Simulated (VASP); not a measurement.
# TiAu (P4mm) in VASP: single point with r2SCAN

Aim: the single point of TiAu with r2SCAN.

Everything below comes from runs of VASP 6.6.1. Logs are shortened: lines on timing, memory, paths and dates and some standing lists are left out, and cuts for length are marked.

### Step 1. The cell of the first run

Symmetry: P4mm, No. 99, tetragonal system. The conventional cell has a = 3.254 Å, b = 3.254 Å, c = 3.254 Å, α = 90.00°, β = 90.00°, γ = 90.00°. Within 3.6 Å of Ti (site symmetry 4mm) lie 8 Au at 2.76 to 2.88 Å and 6 Ti at 3.25 Å. Within 3.6 Å of Au (site symmetry 4mm) lie 8 Ti at 2.76 to 2.88 Å and 6 Au at 3.25 Å.

### Step 2. Single point, r2SCAN (atom 1 (Ti) moved by (-0.100, +0.000) A along x and y)

Contents of POSCAR:

```
TiAu
1.0
    3.2540000000      0.0000000000      0.0000000000
    0.0000000000      3.2540000000      0.0000000000
    0.0000000000      0.0000000000      3.2540000000
Ti Au
1 1
Direct
    0.4692685925      0.5000000000      0.5000000000
    0.0000000000      0.0000000000      0.0000000000
```

Contents of INCAR.step1:

```
SYSTEM = TiAu
  ALGO = Normal
  EDIFF = 1E-5
  ENCUT = 550
  GGA = PE
  GGA_COMPAT = .False.
  ISMEAR = 0
  LASPH = .True.
  LCHARG = .False.
  LREAL = .False.
  LWAVE = .True.
  NBANDS = 18
  NELM = 120
  PREC = Accurate
  SIGMA = 0.15
```

Contents of INCAR.step2:

```
SYSTEM = TiAu
  ALGO = Normal
  EDIFF = 1E-6
  ENCUT = 550
  GGA_COMPAT = .False.
  ISIF = 2
  ISMEAR = 0
  ISTART = 1
  LASPH = .True.
  LCHARG = .False.
  LMIXTAU = .True.
  LREAL = .False.
  LWAVE = .False.
  METAGGA = R2SCAN
  NBANDS = 18
  NELM = 120
  PREC = Accurate
  SIGMA = 0.15
```

Contents of KPOINTS:

```
k-points
0
Gamma
  14 14 14
  0 0 0
```

Potentials or basis: VASP PAW PBE potentials, release 64 (Ti_sv, Au).

On the command line:

```console
$ cat potpaw_PBE.64/Ti_sv/POTCAR potpaw_PBE.64/Au/POTCAR > POTCAR
$ cp INCAR.step1 INCAR
$ mpirun -np 1 vasp_std > vasp.out
$ cp INCAR.step2 INCAR
$ mpirun -np 1 vasp_std > vasp.out
```

OUTCAR:

```text
SYSTEM = TiAu
   EDIFF = 1E-6
   ENCUT = 550
   ISIF = 2
   ISMEAR = 0
   ISTART = 1
   LASPH = .True.
   LREAL = .False.
   METAGGA = R2SCAN
   NELM = 120
   PREC = Accurate

 ion  position               nearest neighbor table
   1  0.469  0.500  0.500-   2 2.76   2 2.76   2 2.76   2 2.76   2 2.88   2 2.88   2 2.88   2 2.88

   2  0.000  0.000  0.000-   1 2.76   1 2.76   1 2.76   1 2.76   1 2.88   1 2.88   1 2.88   1 2.88

  LATTYP: Found a simple cubic cell.
 ALAT       =     3.2540000000

  Lattice vectors:

 A1 = (   3.2540000000,   0.0000000000,   0.0000000000)
 A2 = (   0.0000000000,   3.2540000000,   0.0000000000)
 A3 = (   0.0000000000,   0.0000000000,   3.2540000000)

Analysis of symmetry for initial positions (statically):
=====================================================================
 Subroutine PRICEL returns:
 Original cell was already a primitive cell.

 Routine SETGRP: Setting up the symmetry group for a
 simple cubic supercell.

 Subroutine GETGRP returns: Found  8 space group operations
 (whereof  8 operations were pure point group operations)
 out of a pool of 48 trial point group operations.

The static configuration has the point symmetry C_4v.

Analysis of symmetry for dynamics (positions and initial velocities):
=====================================================================
 Subroutine PRICEL returns:
 Original cell was already a primitive cell.

 Routine SETGRP: Setting up the symmetry group for a
 simple cubic supercell.

 Subroutine GETGRP returns: Found  8 space group operations
 (whereof  8 operations were pure point group operations)
 out of a pool of 48 trial point group operations.

The dynamic configuration has the point symmetry C_4v.

 Subroutine INISYM returns: Found  8 space group operations
 (whereof  8 operations are pure point group operations),
 and found     1 'primitive' translations

----------------------------------------------------------------------------------------

                                     Primitive cell

  volume of cell :      34.4550

  direct lattice vectors                    reciprocal lattice vectors
     3.254000000  0.000000000  0.000000000     0.307314075  0.000000000  0.000000000
     0.000000000  3.254000000  0.000000000     0.000000000  0.307314075  0.000000000
     0.000000000  0.000000000  3.254000000     0.000000000  0.000000000  0.307314075

  length of vectors
     3.254000000  3.254000000  3.254000000     0.307314075  0.307314075  0.307314075

  position of ions in fractional coordinates (direct lattice)
     0.469268593  0.500000000  0.500000000
     0.000000000  0.000000000  0.000000000

  ion indices of the primitive-cell ions
   primitive index   ion index
                 1           1
                 2           2

----------------------------------------------------------------------------------------

 KPOINTS: k-points

Automatic generation of k-mesh.
 Grid dimensions read from file:
 generate k-points for:   14   14   14

 Generating k-lattice:

  Cartesian coordinates                     Fractional coordinates (reciprocal lattice)
     0.021951005  0.000000000  0.000000000     0.071428571  0.000000000  0.000000000
     0.000000000  0.021951005  0.000000000     0.000000000  0.071428571  0.000000000
     0.000000000  0.000000000  0.021951005     0.000000000  0.000000000  0.071428571

  Length of vectors
     0.021951005  0.021951005  0.021951005

  Shift w.r.t. Gamma in fractional coordinates (k-lattice)
     0.000000000  0.000000000  0.000000000

 Subroutine IBZKPT returns following result:
 ===========================================

 Found    288 irreducible k-points:

 Following reciprocal coordinates:
            Coordinates               Weight
  0.000000  0.000000  0.000000      1.000000
  0.071429  0.000000  0.000000      2.000000
  0.000000  0.071429  0.000000      4.000000
  0.142857  0.000000  0.000000      2.000000
  0.000000  0.142857  0.000000      4.000000
  0.214286  0.000000  0.000000      2.000000
[... 16 lines left out ...]
  0.071429  0.000000  0.214286      8.000000
  0.285714  0.071429  0.000000      8.000000
 [... further k-points ...]
   k-points           NKPTS =    288   k-points in BZ     NKDIM =    288   number of bands    NBANDS=     18
   number of dos      NEDOS =    301   number of ions     NIONS =      2
   total plane-waves  NPLWV =  21952
   dimension x,y,z NGX =    28 NGY =   28 NGZ =   28
   dimension x,y,z NGXF=    56 NGYF=   56 NGZF=   56
   ions per type =               1   1
   NGX,Y,Z   is equivalent  to a cutoff of  14.31, 14.31, 14.31 a.u.
   NGXF,Y,Z  is equivalent  to a cutoff of  28.61, 28.61, 28.61 a.u.
 SYSTEM =  TiAu
   PREC   = accura    normal or accurate (medium, high low for compatibility)
   ISTART =      1    job   : 0-new  1-cont  2-samecut
   ICHARG =      0    charge: 1-file 2-atom 10-const
   ISPIN  =      1    spin polarized calculation?
   LNONCOLLINEAR =      F non collinear calculations
   LSORBIT =      F    spin-orbit coupling
   LASPH  =      T    aspherical Exc in radial PAW
   ENCUT  =  550.0 eV  40.42 Ry    6.36 a.u.   6.22  6.22  6.22*2*pi/ulx,y,z
   NELM   =    120;   NELMIN=  2; NELMDL=  0     # of ELM steps
   EDIFF  = 0.1E-05   stopping-criterion for ELM
   LREAL  =      F    real-space projection
   EDIFFG = 0.1E-04   stopping-criterion for IOM
   NSW    =      0    number of steps for IOM
   IBRION =     -1    ionic relax: 0-MD 1-quasi-New 2-CG
   NFREE  =      0    steps in history (QN), initial steepest desc. (CG)
   ISIF   =      2    stress and relaxation
   ISYM   =      2    0-nonsym 1-usesym 2-fastsym
   POTIM  = 0.5000    time-step for ionic-motion
   TEBEG  =    0.0;   TEEND  =   0.0 temperature during run
   PSTRESS=    0.0 pullay stress
   NELECT =      23.0000    total number of electrons
   NUPDOWN=      -1.0000    fix difference up-down
   EMIN   =  10.00;   EMAX   =-10.00  energy-range for DOS
   EFERMI =   0.00;   METHOD = LEGACY
   ISMEAR =     0;   SIGMA  =   0.15  broadening in eV -4-tet -1-fermi 0-gaus
   EFERMI_NEDOS =   21; number of points for ismear=-14 and -15
   IALGO  =     38    algorithm
   IMIX   =      4    mixing-type and parameters
     AMIX     =   0.40;   BMIX     =  1.00
     AMIX_MAG =   1.60;   BMIX_MAG =  1.00
  volume/ion in A,a.u.               =      17.23       116.26
  Fermi-wavevector in a.u.,A,eV,Ry     =   1.430759  2.703743 27.852106  2.047072
  Thomas-Fermi vector in A             =   2.550570
   LORBIT       =      0    0 simple, 1 ext, 2 COOP (PROOUT), +10 PAW based schemes
   METAGGA = R2SCAN    functional components
   LHFCALC =     F    Hartree Fock is set to
   AEXX    =    0.0000 exact exchange contribution
   IVDW    =     0    specifies the selected vdW correction
   LEPSILON=     F    determine dielectric tensor
   LRPA    =     F    only Hartree local field effects (RPA)
 non-spin polarized calculation
 Gauss-broadening in eV      SIGMA  =   0.15
  energy-cutoff  :      550.00
  volume of cell :       34.46
 maximum number of plane-waves:      1024
 NGX is ok and might be reduce to    28
   NGX = 13   NGY = 13   NGZ = 13

 number of electron      22.9999997 magnetization

 Free energy of the ion-electron system (eV)
  ---------------------------------------------------
  ext. energy  EPLUGINS =         0.00000000
  ---------------------------------------------------
  free energy    TOTEN  =       -64.20307670 eV

  energy without entropy =      -64.16247875  energy(sigma->0) =      -64.18277772

 E-fermi :   9.3278     XC(G=0): -13.1082

 val. band max:        9.3247126545   @ k =   0.0714   0.2143   0.1429
 cond. band min:       9.3318830932   @ k =   0.2857   0.2857   0.2143
 fundamental gap:      0.0071704387
 Fermi energy:         9.3278438639

 k-point     1 :       0.0000    0.0000    0.0000
  band No.  band energies     occupation
      1     -50.6386      2.00000
      2     -25.7735      2.00000
      3     -25.7735      2.00000
      4     -25.7596      2.00000
      5       0.1731      2.00000
      6       2.6975      2.00000
[... 10 lines left out ...]
     17      16.2983      0.00000
     18      16.3814      0.00000

 k-point     2 :       0.0714    0.0000    0.0000
  band No.  band energies     occupation
      1     -50.6381      2.00000
      2     -25.7731      2.00000
      3     -25.7731      2.00000
      4     -25.7663      2.00000
      5       0.2660      2.00000
      6       2.7240      2.00000
[... 10 lines left out ...]
     17      16.5541      0.00000
     18      16.5541      0.00000

 k-point     3 :       0.0000    0.0714    0.0000
  band No.  band energies     occupation
      1     -50.6381      2.00000
      2     -25.7801      2.00000
      3     -25.7731      2.00000
      4     -25.7593      2.00000
      5       0.2661      2.00000
      6       2.7373      2.00000
[... 10 lines left out ...]
     17      16.5557      0.00000
     18      16.6266      0.00000

 k-point     4 :       0.1429    0.0000    0.0000
  band No.  band energies     occupation
      1     -50.6365      2.00000
      2     -25.7848      2.00000
      3     -25.7720      2.00000
      4     -25.7720      2.00000
      5       0.5365      2.00000
      6       2.8002      2.00000
[... 375 lines left out ...]
      4     -25.7561      2.00000
      5       1.0421      2.00000
      6       2.9711      2.00000
[... 10 lines left out ...]
     17      17.6295      0.00000
     18      18.3832      0.00000

 k-point    23 :       0.0714    0.0000    0.2143
  band No.  band energies     occupation
      1     -50.6337      2.00000
      2     -25.8247      2.00000
      3     -25.7701      2.00000
      4     -25.7629      2.00000
      5       1.0420      2.00000
      6       2.9683      2.00000
[... 10 lines left out ...]
     17      17.6357      0.00000
     18      18.3716      0.00000

 k-point    24 :       0.2857    0.0714    0.0000
  band No.  band energies     occupation
      1     -50.6313      2.00000
      2     -25.8401      2.00000
      3     -25.7749      2.00000
      4     -25.7682      2.00000
      5       1.5419      2.00000
      6       3.0881      2.00000
[... 10 lines left out ...]
     17      18.6675      0.00000
     18      19.4936      0.00000

 [... further k-points ...]

------------------------ aborting loop because EDIFF is reached ----------------------------------------

  FORCE on cell =-STRESS in cart. coord.  units (eV):
  Direction    XX          YY          ZZ          XY          YZ          ZX
  --------------------------------------------------------------------------------------
  -------------------------------------------------------------------------------------
  Total       -0.2285076     -0.1793472     -0.1793472      0.0000000      0.0000000      0.0000000
  in kB      -10.6257274     -8.3397396     -8.3397396      0.0000000      0.0000000      0.0000000
  external PRESSURE =      -9.1017355 kB  Pullay stress =       0.0000000 kB

 VOLUME and BASIS-vectors are now :
 -----------------------------------------------------------------------------
  energy-cutoff  :      550.00
  volume of cell :       34.46
      direct lattice vectors                 reciprocal lattice vectors
     3.254000000  0.000000000  0.000000000     0.307314075  0.000000000  0.000000000
     0.000000000  3.254000000  0.000000000     0.000000000  0.307314075  0.000000000
     0.000000000  0.000000000  3.254000000     0.000000000  0.000000000  0.307314075

 POSITION                                       TOTAL-FORCE (eV/Angst)
 -----------------------------------------------------------------------------------
      1.52700      1.62700      1.62700         0.272086      0.000000      0.000000
      0.00000      0.00000      0.00000        -0.272086     -0.000000     -0.000000
 -----------------------------------------------------------------------------------
    total drift:                               -0.000185      0.000000      0.000000

  FREE ENERGIE OF THE ION-ELECTRON SYSTEM (eV)
  ---------------------------------------------------
  free  energy   TOTEN  =       -64.2030766970 eV

  energy  without entropy=      -64.1624787513  energy(sigma->0) =      -64.18277772
```

Run time: 11 min. Hardware: 1 thread of Oxide Virtual Turin-like, shared host; peak memory 0.29 GiB.

Results:

```
Free energy            : -64.2031 eV
Pressure               : -0.9 GPa
Largest force          : 0.272 eV/Å
Band gap on the k mesh : zero (an odd number of electrons rules out a gap without spin polarisation)
```

Forces in eV/Å, atoms in the order of the input:
```
Ti   0.272  0.000  0.000
Au  -0.272  0.000  0.000
```

Levels at points of the mesh, in eV from the Fermi level:
| k point | band 10 | band 11 | band 12 | band 13 | band 14 | band 15 |
| --- | --- | --- | --- | --- | --- | --- |
| (0.00, 0.00, 0.00) | -4.64 | 0.25 | 0.32 | 2.02 | 2.02 | 2.03 |
| (0.50, 0.00, 0.00) | -4.07 | -2.64 | -0.74 | 0.30 | 0.30 | 1.52 |
| (0.00, 0.50, 0.00) | -4.06 | -2.64 | -0.73 | 0.30 | 0.33 | 1.54 |
| (0.50, 0.50, 0.00) | -2.21 | -0.49 | -0.47 | 0.79 | 1.99 | 2.01 |
| (0.00, 0.50, 0.50) | -2.25 | -0.47 | -0.47 | 0.73 | 1.97 | 1.97 |
| (0.50, 0.50, 0.50) | -2.02 | -1.99 | -1.99 | 2.29 | 2.29 | 2.41 |

Caveat: the cell differs from its parent crystal (atom 1 (Ti) moved by (-0.100, +0.000) A along x and y); the PAW data sets were made with another functional, which shifts forces and pressure a little; spin-orbit coupling is left out, which moves the levels of the heavy elements.
